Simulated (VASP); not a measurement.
# YB6 (Pm-3m) in VASP: further runs

The runs below take YB6 through single point, with PBEsol.

Everything below comes from runs of VASP 6.6.1. Logs are shortened: lines on timing, memory, paths and dates and some standing lists are left out, and cuts for length are marked.

## Step 1: The cell of the first run

It takes space group Pm-3m (No. 221, cubic). The conventional cell has a = 3.905 Å, b = 3.905 Å, c = 3.905 Å, α = 90.00°, β = 90.00°, γ = 90.00°. Within 3.8 Å of Y (site symmetry m-3m) lie 24 B at 2.87 Å. Within 2.1 Å of B (site symmetry 4mm) lie 5 B at 1.54 to 1.67 Å.

## Step 2: Single point, PBEsol (volume scaled by 0.88, then relaxed in part)

Contents of INCAR:

```
ALGO     = Normal         # electronic algorithm
EDIFF    = 1E-6           # SCF threshold, eV
ENCUT    = 520            # plane-wave cutoff, eV
GGA      = PS             # functional
ISIF     = 2              # what is computed and relaxed
ISMEAR   = 0              # smearing method
LASPH    = T              # aspherical terms in the spheres
LCHARG   = F              # write CHGCAR
LREAL    = F              # projectors in reciprocal space
LWAVE    = F              # write WAVECAR
NBANDS   = 24             # bands
NELM     = 100            # most SCF steps
PREC     = Accurate       # precision mode
SIGMA    = 0.1            # smearing width, eV
```

Contents of KPOINTS:

```
k-points
0
Gamma
  10 10 10
```

Contents of POSCAR:

```
YB6
1.0
    3.9054323609      0.0000000000      0.0000000000
    0.0000000000      3.9054323609      0.0000000000
    0.0000000000      0.0000000000      3.9054323609
Y B
1 6
Direct
    0.0000000000      0.0000000000      0.0000000000
    0.1974508500      0.5000000000      0.5000000000
    0.5000000000      0.1974508500      0.5000000000
    0.8025491500      0.5000000000      0.5000000000
    0.5000000000      0.8025491500      0.5000000000
    0.5000000000      0.5000000000      0.1974508500
    0.5000000000      0.5000000000      0.8025491500
```

Potentials or basis: VASP PAW PBE potentials, release 64 (Y_sv, B).

Command:

```console
$ cat potpaw_PBE.64/Y_sv/POTCAR potpaw_PBE.64/B/POTCAR > POTCAR
$ mpirun -np 1 vasp_std > vasp.out
```

OUTCAR:

```text
EDIFF = 1E-6
   ENCUT = 520
   GGA = PS
   ISIF = 2
   ISMEAR = 0
   LASPH = T
   LREAL = F
   NELM = 100
   PREC = Accurate

 ion  position               nearest neighbor table
   1  0.000  0.000  0.000-   2 2.87   3 2.87   4 2.87   5 2.87   6 2.87   7 2.87   2 2.87   3 2.87
                             4 2.87   5 2.87   2 2.87   4 2.87   6 2.87   7 2.87   2 2.87   4 2.87
   2  0.197  0.500  0.500-   4 1.54   3 1.67   5 1.67   6 1.67   7 1.67   1 2.87   1 2.87   1 2.87
                             1 2.87
   3  0.500  0.197  0.500-   5 1.54   4 1.67   2 1.67   6 1.67   7 1.67   1 2.87   1 2.87   1 2.87
                             1 2.87
   4  0.803  0.500  0.500-   2 1.54   3 1.67   5 1.67   6 1.67   7 1.67   1 2.87   1 2.87   1 2.87
                             1 2.87
   5  0.500  0.803  0.500-   3 1.54   2 1.67   4 1.67   6 1.67   7 1.67   1 2.87   1 2.87   1 2.87
                             1 2.87
   6  0.500  0.500  0.197-   7 1.54   3 1.67   4 1.67   5 1.67   2 1.67   1 2.87   1 2.87   1 2.87
                             1 2.87
   7  0.500  0.500  0.803-   6 1.54   3 1.67   4 1.67   5 1.67   2 1.67   1 2.87   1 2.87   1 2.87
                             1 2.87

  LATTYP: Found a simple cubic cell.
 ALAT       =     3.9054323609

  Lattice vectors:

 A1 = (   3.9054323609,   0.0000000000,   0.0000000000)
 A2 = (   0.0000000000,   3.9054323609,   0.0000000000)
 A3 = (   0.0000000000,   0.0000000000,   3.9054323609)

Analysis of symmetry for initial positions (statically):
=====================================================================
 Subroutine PRICEL returns:
 Original cell was already a primitive cell.

 Routine SETGRP: Setting up the symmetry group for a
 simple cubic supercell.

 Subroutine GETGRP returns: Found 48 space group operations
 (whereof 48 operations were pure point group operations)
 out of a pool of 48 trial point group operations.

The static configuration has the point symmetry O_h .

Analysis of symmetry for dynamics (positions and initial velocities):
=====================================================================
 Subroutine PRICEL returns:
 Original cell was already a primitive cell.

 Routine SETGRP: Setting up the symmetry group for a
 simple cubic supercell.

 Subroutine GETGRP returns: Found 48 space group operations
 (whereof 48 operations were pure point group operations)
 out of a pool of 48 trial point group operations.

The dynamic configuration has the point symmetry O_h .

 Subroutine INISYM returns: Found 48 space group operations
 (whereof 48 operations are pure point group operations),
 and found     1 'primitive' translations

----------------------------------------------------------------------------------------

                                     Primitive cell

  volume of cell :      59.5672

  direct lattice vectors                    reciprocal lattice vectors
     3.905432361  0.000000000  0.000000000     0.256053596  0.000000000  0.000000000
     0.000000000  3.905432361  0.000000000     0.000000000  0.256053596  0.000000000
     0.000000000  0.000000000  3.905432361     0.000000000  0.000000000  0.256053596

  length of vectors
     3.905432361  3.905432361  3.905432361     0.256053596  0.256053596  0.256053596

  position of ions in fractional coordinates (direct lattice)
     0.000000000  0.000000000  0.000000000
     0.197450850  0.500000000  0.500000000
     0.500000000  0.197450850  0.500000000
     0.802549150  0.500000000  0.500000000
     0.500000000  0.802549150  0.500000000
     0.500000000  0.500000000  0.197450850
     0.500000000  0.500000000  0.802549150

  ion indices of the primitive-cell ions
   primitive index   ion index
                 1           1
                 2           2
                 3           3
                 4           4
                 5           5
                 6           6
                 7           7

----------------------------------------------------------------------------------------

 KPOINTS: k-points

Automatic generation of k-mesh.
 Grid dimensions read from file:
 generate k-points for:   10   10   10

 Generating k-lattice:

  Cartesian coordinates                     Fractional coordinates (reciprocal lattice)
     0.025605360  0.000000000  0.000000000     0.100000000  0.000000000  0.000000000
     0.000000000  0.025605360  0.000000000     0.000000000  0.100000000  0.000000000
     0.000000000  0.000000000  0.025605360     0.000000000  0.000000000  0.100000000

  Length of vectors
     0.025605360  0.025605360  0.025605360

  Shift w.r.t. Gamma in fractional coordinates (k-lattice)
     0.000000000  0.000000000  0.000000000

 Subroutine IBZKPT returns following result:
 ===========================================

 Found     56 irreducible k-points:

 Following reciprocal coordinates:
            Coordinates               Weight
  0.000000  0.000000  0.000000      1.000000
  0.100000  0.000000  0.000000      6.000000
  0.200000  0.000000  0.000000      6.000000
  0.300000  0.000000  0.000000      6.000000
  0.400000  0.000000  0.000000      6.000000
  0.500000  0.000000  0.000000      3.000000
[... 16 lines left out ...]
  0.200000  0.100000  0.100000     24.000000
  0.300000  0.100000  0.100000     24.000000
 [... further k-points ...]
   k-points           NKPTS =     56   k-points in BZ     NKDIM =     56   number of bands    NBANDS=     24
   number of dos      NEDOS =    301   number of ions     NIONS =      7
   total plane-waves  NPLWV =  27000
   dimension x,y,z NGX =    30 NGY =   30 NGZ =   30
   dimension x,y,z NGXF=    60 NGYF=   60 NGZF=   60
   ions per type =               1   6
   NGX,Y,Z   is equivalent  to a cutoff of  12.77, 12.77, 12.77 a.u.
   NGXF,Y,Z  is equivalent  to a cutoff of  25.54, 25.54, 25.54 a.u.
 SYSTEM =  unknown system
   PREC   = accura    normal or accurate (medium, high low for compatibility)
   ISTART =      0    job   : 0-new  1-cont  2-samecut
   ICHARG =      2    charge: 1-file 2-atom 10-const
   ISPIN  =      1    spin polarized calculation?
   LNONCOLLINEAR =      F non collinear calculations
   LSORBIT =      F    spin-orbit coupling
   LASPH  =      T    aspherical Exc in radial PAW
   ENCUT  =  520.0 eV  38.22 Ry    6.18 a.u.   7.26  7.26  7.26*2*pi/ulx,y,z
   NELM   =    100;   NELMIN=  2; NELMDL= -5     # of ELM steps
   EDIFF  = 0.1E-05   stopping-criterion for ELM
   LREAL  =      F    real-space projection
   EDIFFG = 0.1E-04   stopping-criterion for IOM
   NSW    =      0    number of steps for IOM
   IBRION =     -1    ionic relax: 0-MD 1-quasi-New 2-CG
   NFREE  =      0    steps in history (QN), initial steepest desc. (CG)
   ISIF   =      2    stress and relaxation
   ISYM   =      2    0-nonsym 1-usesym 2-fastsym
   POTIM  = 0.5000    time-step for ionic-motion
   TEBEG  =    0.0;   TEEND  =   0.0 temperature during run
   PSTRESS=    0.0 pullay stress
   NELECT =      29.0000    total number of electrons
   NUPDOWN=      -1.0000    fix difference up-down
   EMIN   =  10.00;   EMAX   =-10.00  energy-range for DOS
   EFERMI =   0.00;   METHOD = LEGACY
   ISMEAR =     0;   SIGMA  =   0.10  broadening in eV -4-tet -1-fermi 0-gaus
   EFERMI_NEDOS =   21; number of points for ismear=-14 and -15
   IALGO  =     38    algorithm
   IMIX   =      4    mixing-type and parameters
     AMIX     =   0.40;   BMIX     =  1.00
     AMIX_MAG =   1.60;   BMIX_MAG =  1.00
  volume/ion in A,a.u.               =       8.51        57.43
  Fermi-wavevector in a.u.,A,eV,Ry     =   1.287869  2.433720 22.566714  1.658607
  Thomas-Fermi vector in A             =   2.419857
   LORBIT       =      0    0 simple, 1 ext, 2 COOP (PROOUT), +10 PAW based schemes
   GGA     = PS    functional components
   LHFCALC =     F    Hartree Fock is set to
   AEXX    =    0.0000 exact exchange contribution
   IVDW    =     0    specifies the selected vdW correction
   LEPSILON=     F    determine dielectric tensor
   LRPA    =     F    only Hartree local field effects (RPA)
 non-spin polarized calculation
 Gauss-broadening in eV      SIGMA  =   0.10
  energy-cutoff  :      520.00
  volume of cell :       59.57
 maximum number of plane-waves:      1628
 NGX is ok and might be reduce to    30
   NGX = 15   NGY = 15   NGZ = 15

 number of electron      28.9999999 magnetization

 Free energy of the ion-electron system (eV)
  ---------------------------------------------------
  ext. energy  EPLUGINS =         0.00000000
  ---------------------------------------------------
  free energy    TOTEN  =       -51.18535589 eV

  energy without entropy =      -51.18099513  energy(sigma->0) =      -51.18317551

 E-fermi :   7.5168     XC(G=0): -11.9011

 val. band max:        7.4177509232   @ k =   0.1000   0.0000   0.0000
 cond. band min:       7.5202935388   @ k =   0.4000   0.3000   0.1000
 fundamental gap:      0.1025426156
 Fermi energy:         7.5167600079

 k-point     1 :       0.0000    0.0000    0.0000
  band No.  band energies     occupation
      1     -36.0869      2.00000
      2     -16.0941      2.00000
      3     -16.0941      2.00000
      4     -16.0941      2.00000
      5      -9.4881      2.00000
      6      -1.8189      2.00000
[... 16 lines left out ...]
     23      13.0938      0.00000
     24      14.5890      0.00000

 k-point     2 :       0.1000    0.0000    0.0000
  band No.  band energies     occupation
      1     -36.0860      2.00000
      2     -16.1157      2.00000
      3     -16.0917      2.00000
      4     -16.0917      2.00000
      5      -9.4378      2.00000
      6      -2.2479      2.00000
[... 16 lines left out ...]
     23      12.6800      0.00000
     24      15.0414      0.00000
[... 565 lines left out ...]
     23      12.5668      0.00000
     24      14.8192      0.00000

 k-point    24 :       0.3000    0.1000    0.1000
  band No.  band energies     occupation
      1     -36.0795      2.00000
      2     -16.2305      2.00000
      3     -16.0961      2.00000
      4     -16.0922      2.00000
      5      -9.0652      2.00000
      6      -3.6140      2.00000
[... 16 lines left out ...]
     23      13.2766      0.00000
     24      15.1658      0.00000

 [... further k-points ...]

------------------------ aborting loop because EDIFF is reached ----------------------------------------

  FORCE on cell =-STRESS in cart. coord.  units (eV):
  Direction    XX          YY          ZZ          XY          YZ          ZX
  --------------------------------------------------------------------------------------
  -------------------------------------------------------------------------------------
  Total       10.7026060     10.7026060     10.7026060      0.0000000      0.0000000      0.0000000
  in kB      287.8675804    287.8675804    287.8675804      0.0000000      0.0000000      0.0000000
  external PRESSURE =     287.8675804 kB  Pullay stress =       0.0000000 kB

 VOLUME and BASIS-vectors are now :
 -----------------------------------------------------------------------------
  energy-cutoff  :      520.00
  volume of cell :       59.57
      direct lattice vectors                 reciprocal lattice vectors
     3.905432361  0.000000000  0.000000000     0.256053596  0.000000000  0.000000000
     0.000000000  3.905432361  0.000000000     0.000000000  0.256053596  0.000000000
     0.000000000  0.000000000  3.905432361     0.000000000  0.000000000  0.256053596

 POSITION                                       TOTAL-FORCE (eV/Angst)
 -----------------------------------------------------------------------------------
      0.00000      0.00000      0.00000         0.000000     -0.000000     -0.000000
      0.77113      1.95272      1.95272        -0.051309      0.000000     -0.000000
      1.95272      0.77113      1.95272         0.000000     -0.051309     -0.000000
      3.13430      1.95272      1.95272         0.051309     -0.000000     -0.000000
      1.95272      3.13430      1.95272        -0.000000      0.051309     -0.000000
      1.95272      1.95272      0.77113         0.000000      0.000000     -0.051309
      1.95272      1.95272      3.13430        -0.000000     -0.000000      0.051309
 -----------------------------------------------------------------------------------
    total drift:                                0.000000      0.000000      0.000000

  FREE ENERGIE OF THE ION-ELECTRON SYSTEM (eV)
  ---------------------------------------------------
  free  energy   TOTEN  =       -51.1853558924 eV

  energy  without entropy=      -51.1809951254  energy(sigma->0) =      -51.18317551
```

Wall time 34 s (1 thread of Intel Xeon 6975P-C (Granite Rapids), shared host); peak memory 0.22 GiB.

Results:

| Item | Value |
| --- | --- |
| Free energy | -51.1854 eV |
| Pressure | 28.8 GPa |
| Largest force | 0.051 eV/Å |

Forces in eV/Å, atoms in the order of the input:
```
Y    0.000  0.000  0.000
B   -0.051  0.000  0.000
B    0.000 -0.051  0.000
B    0.051  0.000  0.000
B    0.000  0.051  0.000
B    0.000  0.000 -0.051
B    0.000  0.000  0.051
```

Levels at points of the mesh, in eV from the Fermi level:
```tsv
k point	band 12	band 13	band 14	band 15	band 16	band 17
(0.00, 0.00, 0.00)	-2.11	-2.11	-2.11	1.08	1.08	1.08
(0.50, 0.00, 0.00)	-4.22	-3.56	-3.07	-1.34	1.51	1.51
(0.50, 0.50, 0.00)	-5.11	-3.15	-3.15	1.76	1.76	2.25
(0.50, 0.50, 0.50)	-2.62	-2.62	-2.62	3.34	3.44	3.44
```

Caveat: the PAW data sets were made with another functional, which shifts forces and pressure a little.

(Part 1 of 3 ends here.)
